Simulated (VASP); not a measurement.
# CaPbF6 (Fm-3m) in VASP: further runs

Runs on CaPbF6. Level: PBEsol. Tasks: single point.

Program: VASP 6.6.1. These are calculated values, not measurements. Logs are shortened: lines on timing, memory, paths and dates and some standing lists are left out, and cuts for length are marked.

**1. The cell of the first run**

Symmetry: Fm-3m, No. 225, cubic system. Conventional cell: a = 8.476 Å, b = 8.476 Å, c = 8.476 Å, α = 90.00°, β = 90.00°, γ = 90.00°. Ca (site symmetry m-3m) has 6 F at 2.12 Å within 2.8 Å. Pb (site symmetry m-3m) has 6 F at 2.12 Å within 2.8 Å. Within 2.8 Å of F (site symmetry 4mm) lie 1 Ca at 2.12 Å and 1 Pb at 2.12 Å.

**2. Single point, PBEsol**

The input, INCAR:

```
  PREC = Accurate
  ENCUT = 600
  EDIFF = 1E-6
  ISMEAR = 0
  SIGMA = 0.01
  LREAL = F
  LASPH = T
  NELM = 120
  ALGO = Normal
  ISIF = 2
  LWAVE = F
  LCHARG = F
  GGA = PS
  NBANDS = 43
  GGA_COMPAT = F
```

The input, KPOINTS:

```
Automatic mesh
0
Gamma
  4 4 4
```

The input, POSCAR:

```
CaPbF6
1.0
    0.0000000000      4.2380000000      4.2380000000
    4.2380000000      0.0000000000      4.2380000000
    4.2380000000      4.2380000000      0.0000000000
Ca Pb F
1 1 6
Direct
    0.5000000000      0.5000000000      0.5000000000
    0.0000000000      0.0000000000      0.0000000000
    0.7500000000      0.2500000000      0.2500000000
    0.2500000000      0.7500000000      0.2500000000
    0.2500000000      0.7500000000      0.7500000000
    0.7500000000      0.2500000000      0.7500000000
    0.2500000000      0.2500000000      0.7500000000
    0.7500000000      0.7500000000      0.2500000000
```

Potentials or basis: VASP PAW PBE potentials, release 64 (Ca_sv, Pb_d, F).

The run is started by

```bash
$ cat potpaw_PBE.64/Ca_sv/POTCAR potpaw_PBE.64/Pb_d/POTCAR potpaw_PBE.64/F/POTCAR > POTCAR
$ mpirun -np 1 vasp_std > vasp.out
```

OUTCAR:

```text
PREC = Accurate
   ENCUT = 600
   EDIFF = 1E-6
   ISMEAR = 0
   LREAL = F
   LASPH = T
   NELM = 120
   ISIF = 2
   GGA = PS

 ion  position               nearest neighbor table
   1  0.500  0.500  0.500-   3 2.12   4 2.12   5 2.12   6 2.12   7 2.12   8 2.12
   2  0.000  0.000  0.000-   3 2.12   4 2.12   5 2.12   6 2.12   7 2.12   8 2.12
   3  0.750  0.250  0.250-   1 2.12   2 2.12
   4  0.250  0.750  0.250-   1 2.12   2 2.12
   5  0.250  0.750  0.750-   1 2.12   2 2.12
   6  0.750  0.250  0.750-   1 2.12   2 2.12
   7  0.250  0.250  0.750-   1 2.12   2 2.12
   8  0.750  0.750  0.250-   1 2.12   2 2.12

  LATTYP: Found a face centered cubic cell.
 ALAT       =     8.4760000000

  Lattice vectors:

 A1 = (   0.0000000000,   4.2380000000,   4.2380000000)
 A2 = (   4.2380000000,   0.0000000000,   4.2380000000)
 A3 = (   4.2380000000,   4.2380000000,   0.0000000000)

Analysis of symmetry for initial positions (statically):
=====================================================================
 Subroutine PRICEL returns:
 Original cell was already a primitive cell.

 Routine SETGRP: Setting up the symmetry group for a
 face centered cubic supercell.

 Subroutine GETGRP returns: Found 48 space group operations
 (whereof 48 operations were pure point group operations)
 out of a pool of 48 trial point group operations.

The static configuration has the point symmetry O_h .

Analysis of symmetry for dynamics (positions and initial velocities):
=====================================================================
 Subroutine PRICEL returns:
 Original cell was already a primitive cell.

 Routine SETGRP: Setting up the symmetry group for a
 face centered cubic supercell.

 Subroutine GETGRP returns: Found 48 space group operations
 (whereof 48 operations were pure point group operations)
 out of a pool of 48 trial point group operations.

The dynamic configuration has the point symmetry O_h .

 Subroutine INISYM returns: Found 48 space group operations
 (whereof 48 operations are pure point group operations),
 and found     1 'primitive' translations

----------------------------------------------------------------------------------------

                                     Primitive cell

  volume of cell :     152.2344

  direct lattice vectors                    reciprocal lattice vectors
     0.000000000  4.238000000  4.238000000    -0.117980179  0.117980179  0.117980179
     4.238000000  0.000000000  4.238000000     0.117980179 -0.117980179  0.117980179
     4.238000000  4.238000000  0.000000000     0.117980179  0.117980179 -0.117980179

  length of vectors
     5.993437077  5.993437077  5.993437077     0.204347665  0.204347665  0.204347665

  position of ions in fractional coordinates (direct lattice)
     0.500000000  0.500000000  0.500000000
     0.000000000  0.000000000  0.000000000
     0.750000000  0.250000000  0.250000000
     0.250000000  0.750000000  0.250000000
     0.250000000  0.750000000  0.750000000
     0.750000000  0.250000000  0.750000000
     0.250000000  0.250000000  0.750000000
     0.750000000  0.750000000  0.250000000

  ion indices of the primitive-cell ions
   primitive index   ion index
                 1           1
                 2           2
                 3           3
                 4           4
                 5           5
                 6           6
                 7           7
                 8           8

----------------------------------------------------------------------------------------

 KPOINTS: Automatic mesh

Automatic generation of k-mesh.
 Grid dimensions read from file:
 generate k-points for:    4    4    4

 Generating k-lattice:

  Cartesian coordinates                     Fractional coordinates (reciprocal lattice)
    -0.029495045  0.029495045  0.029495045     0.250000000  0.000000000  0.000000000
     0.029495045 -0.029495045  0.029495045     0.000000000  0.250000000  0.000000000
     0.029495045  0.029495045 -0.029495045     0.000000000  0.000000000  0.250000000

  Length of vectors
     0.051086916  0.051086916  0.051086916

  Shift w.r.t. Gamma in fractional coordinates (k-lattice)
     0.000000000  0.000000000  0.000000000

 Subroutine IBZKPT returns following result:
 ===========================================

 Found      8 irreducible k-points:

 Following reciprocal coordinates:
            Coordinates               Weight
  0.000000  0.000000  0.000000      1.000000
  0.250000  0.000000  0.000000      8.000000
  0.500000  0.000000  0.000000      4.000000
  0.250000  0.250000  0.000000      6.000000
  0.500000  0.250000  0.000000     24.000000
 -0.250000  0.250000  0.000000     12.000000
  0.500000  0.500000  0.000000      3.000000
 -0.250000  0.500000  0.250000      6.000000
   k-points           NKPTS =      8   k-points in BZ     NKDIM =      8   number of bands    NBANDS=     43
   number of dos      NEDOS =    301   number of ions     NIONS =      8
   total plane-waves  NPLWV = 110592
   dimension x,y,z NGX =    48 NGY =   48 NGZ =   48
   dimension x,y,z NGXF=    96 NGYF=   96 NGZF=   96
   ions per type =               1   1   6
   NGX,Y,Z   is equivalent  to a cutoff of  13.31, 13.31, 13.31 a.u.
   NGXF,Y,Z  is equivalent  to a cutoff of  26.63, 26.63, 26.63 a.u.
 SYSTEM =  unknown system
   PREC   = accura    normal or accurate (medium, high low for compatibility)
   ISTART =      0    job   : 0-new  1-cont  2-samecut
   ICHARG =      2    charge: 1-file 2-atom 10-const
   ISPIN  =      1    spin polarized calculation?
   LNONCOLLINEAR =      F non collinear calculations
   LSORBIT =      F    spin-orbit coupling
   LASPH  =      T    aspherical Exc in radial PAW
   ENCUT  =  600.0 eV  44.10 Ry    6.64 a.u.  11.97 11.97 11.97*2*pi/ulx,y,z
   NELM   =    120;   NELMIN=  2; NELMDL= -5     # of ELM steps
   EDIFF  = 0.1E-05   stopping-criterion for ELM
   LREAL  =      F    real-space projection
   EDIFFG = 0.1E-04   stopping-criterion for IOM
   NSW    =      0    number of steps for IOM
   IBRION =     -1    ionic relax: 0-MD 1-quasi-New 2-CG
   NFREE  =      0    steps in history (QN), initial steepest desc. (CG)
   ISIF   =      2    stress and relaxation
   ISYM   =      2    0-nonsym 1-usesym 2-fastsym
   POTIM  = 0.5000    time-step for ionic-motion
   TEBEG  =    0.0;   TEEND  =   0.0 temperature during run
   PSTRESS=    0.0 pullay stress
   NELECT =      66.0000    total number of electrons
   NUPDOWN=      -1.0000    fix difference up-down
   EMIN   =  10.00;   EMAX   =-10.00  energy-range for DOS
   EFERMI =   0.00;   METHOD = LEGACY
   ISMEAR =     0;   SIGMA  =   0.01  broadening in eV -4-tet -1-fermi 0-gaus
   EFERMI_NEDOS =   21; number of points for ismear=-14 and -15
   IALGO  =     38    algorithm
   IMIX   =      4    mixing-type and parameters
     AMIX     =   0.40;   BMIX     =  1.00
     AMIX_MAG =   1.60;   BMIX_MAG =  1.00
  volume/ion in A,a.u.               =      19.03       128.42
  Fermi-wavevector in a.u.,A,eV,Ry     =   1.239040  2.341445 20.887925  1.535219
  Thomas-Fermi vector in A             =   2.373540
   LORBIT       =      0    0 simple, 1 ext, 2 COOP (PROOUT), +10 PAW based schemes
   GGA     = PS    functional components
   LHFCALC =     F    Hartree Fock is set to
   AEXX    =    0.0000 exact exchange contribution
   IVDW    =     0    specifies the selected vdW correction
   LEPSILON=     F    determine dielectric tensor
   LRPA    =     F    only Hartree local field effects (RPA)
 non-spin polarized calculation
 Gauss-broadening in eV      SIGMA  =   0.01
  energy-cutoff  :      600.00
  volume of cell :      152.23
 maximum number of plane-waves:      5104
   NGX = 23   NGY = 23   NGZ = 23

 number of electron      66.0000030 magnetization

 Free energy of the ion-electron system (eV)
  ---------------------------------------------------
  ext. energy  EPLUGINS =         0.00000000
  ---------------------------------------------------
  free energy    TOTEN  =       -38.89249469 eV

  energy without entropy =      -38.89249469  energy(sigma->0) =      -38.89249469

 E-fermi :  -3.4562     XC(G=0):  -7.8050

 val. band max:       -3.5391723585   @ k =   0.0000   0.0000   0.0000
 cond. band min:      -0.4321052621   @ k =   0.0000   0.0000   0.0000
 fundamental gap:      3.1070670964
 Fermi energy:        -3.4561502490

 k-point     1 :       0.0000    0.0000    0.0000
  band No.  band energies     occupation
      1     -38.1225      2.00000
      2     -23.4736      2.00000
      3     -23.4031      2.00000
      4     -23.4031      2.00000
      5     -23.4031      2.00000
      6     -23.3158      2.00000
[... 35 lines left out ...]
     42       8.3011      0.00000
     43       9.4450      0.00000

 k-point     2 :       0.2500    0.0000    0.0000
  band No.  band energies     occupation
      1     -38.1225      2.00000
      2     -23.6314      2.00000
      3     -23.5236      2.00000
      4     -23.5236      2.00000
      5     -23.2249      2.00000
      6     -23.1758      2.00000
[... 35 lines left out ...]
     42       8.6707      0.00000
     43       9.6860      0.00000

 k-point     3 :       0.5000    0.0000    0.0000
  band No.  band energies     occupation
      1     -38.1224      2.00000
      2     -23.7043      2.00000
      3     -23.5832      2.00000
      4     -23.5832      2.00000
      5     -23.1311      2.00000
      6     -23.0964      2.00000
[... 183 lines left out ...]
      6     -23.3368      2.00000
[... 35 lines left out ...]
     42       8.5192      0.00000
     43       9.3849      0.00000

 k-point     8 :      -0.2500    0.5000    0.2500
  band No.  band energies     occupation
      1     -38.1224      2.00000
      2     -23.6375      2.00000
      3     -23.4103      2.00000
      4     -23.4103      2.00000
      5     -23.3811      2.00000
      6     -23.3328      2.00000
[... 35 lines left out ...]
     42       9.1440      0.00000
     43       9.1938      0.00000

------------------------ aborting loop because EDIFF is reached ----------------------------------------

  FORCE on cell =-STRESS in cart. coord.  units (eV):
  Direction    XX          YY          ZZ          XY          YZ          ZX
  --------------------------------------------------------------------------------------
  -------------------------------------------------------------------------------------
  Total        1.3384504      1.3384504      1.3384504      0.0000000      0.0000000     -0.0000000
  in kB       14.0863994     14.0863994     14.0863994      0.0000000      0.0000000     -0.0000000
  external PRESSURE =      14.0863994 kB  Pullay stress =       0.0000000 kB

 VOLUME and BASIS-vectors are now :
 -----------------------------------------------------------------------------
  energy-cutoff  :      600.00
  volume of cell :      152.23
      direct lattice vectors                 reciprocal lattice vectors
     0.000000000  4.238000000  4.238000000    -0.117980179  0.117980179  0.117980179
     4.238000000  0.000000000  4.238000000     0.117980179 -0.117980179  0.117980179
     4.238000000  4.238000000  0.000000000     0.117980179  0.117980179 -0.117980179

 POSITION                                       TOTAL-FORCE (eV/Angst)
 -----------------------------------------------------------------------------------
      4.23800      4.23800      4.23800         0.000000      0.000000      0.000000
      0.00000      0.00000      0.00000         0.000000     -0.000000     -0.000000
      2.11900      4.23800      4.23800        -1.536612      0.000000      0.000000
      4.23800      2.11900      4.23800         0.000000     -1.536612      0.000000
      6.35700      4.23800      4.23800         1.536612      0.000000      0.000000
      4.23800      6.35700      4.23800         0.000000      1.536612      0.000000
      4.23800      4.23800      2.11900         0.000000      0.000000     -1.536612
      4.23800      4.23800      6.35700         0.000000      0.000000      1.536612
 -----------------------------------------------------------------------------------
    total drift:                                0.000000     -0.000000     -0.000000

  FREE ENERGIE OF THE ION-ELECTRON SYSTEM (eV)
  ---------------------------------------------------
  free  energy   TOTEN  =       -38.8924946894 eV

  energy  without entropy=      -38.8924946894  energy(sigma->0) =      -38.89249469
```

It took 74 s on 1 thread of Intel Xeon Platinum 8259CL at 2.50GHz (Skylake/Cascade Lake), shared host; peak memory 0.34 GiB.

What came out:

```
Free energy            : -38.8925 eV
Pressure               : 1.4 GPa
Band gap on the k mesh : 3.11 eV, direct
```

Levels at points of the mesh, in eV from the valence-band top:
```
           k point  band 29  band 30  band 31  band 32  band 33  band 34  band 35  band 36  band 37  band 38
(0.00, 0.00, 0.00)    -0.46    -0.46     0.00     0.00     0.00     3.11     9.03    10.40    10.40    10.40
(0.50, 0.00, 0.00)    -0.39    -0.26    -0.24    -0.24    -0.21     3.79     8.81    10.02    10.02    10.43
(0.50, 0.50, 0.00)    -0.52    -0.52    -0.50    -0.50     0.00     3.24     9.36    10.18    10.18    10.46
```

Caveat: the PAW data sets were made with another functional, which shifts forces and pressure a little; spin-orbit coupling is left out, which moves the levels of the heavy elements.

(Continued in part 2 of 2.)
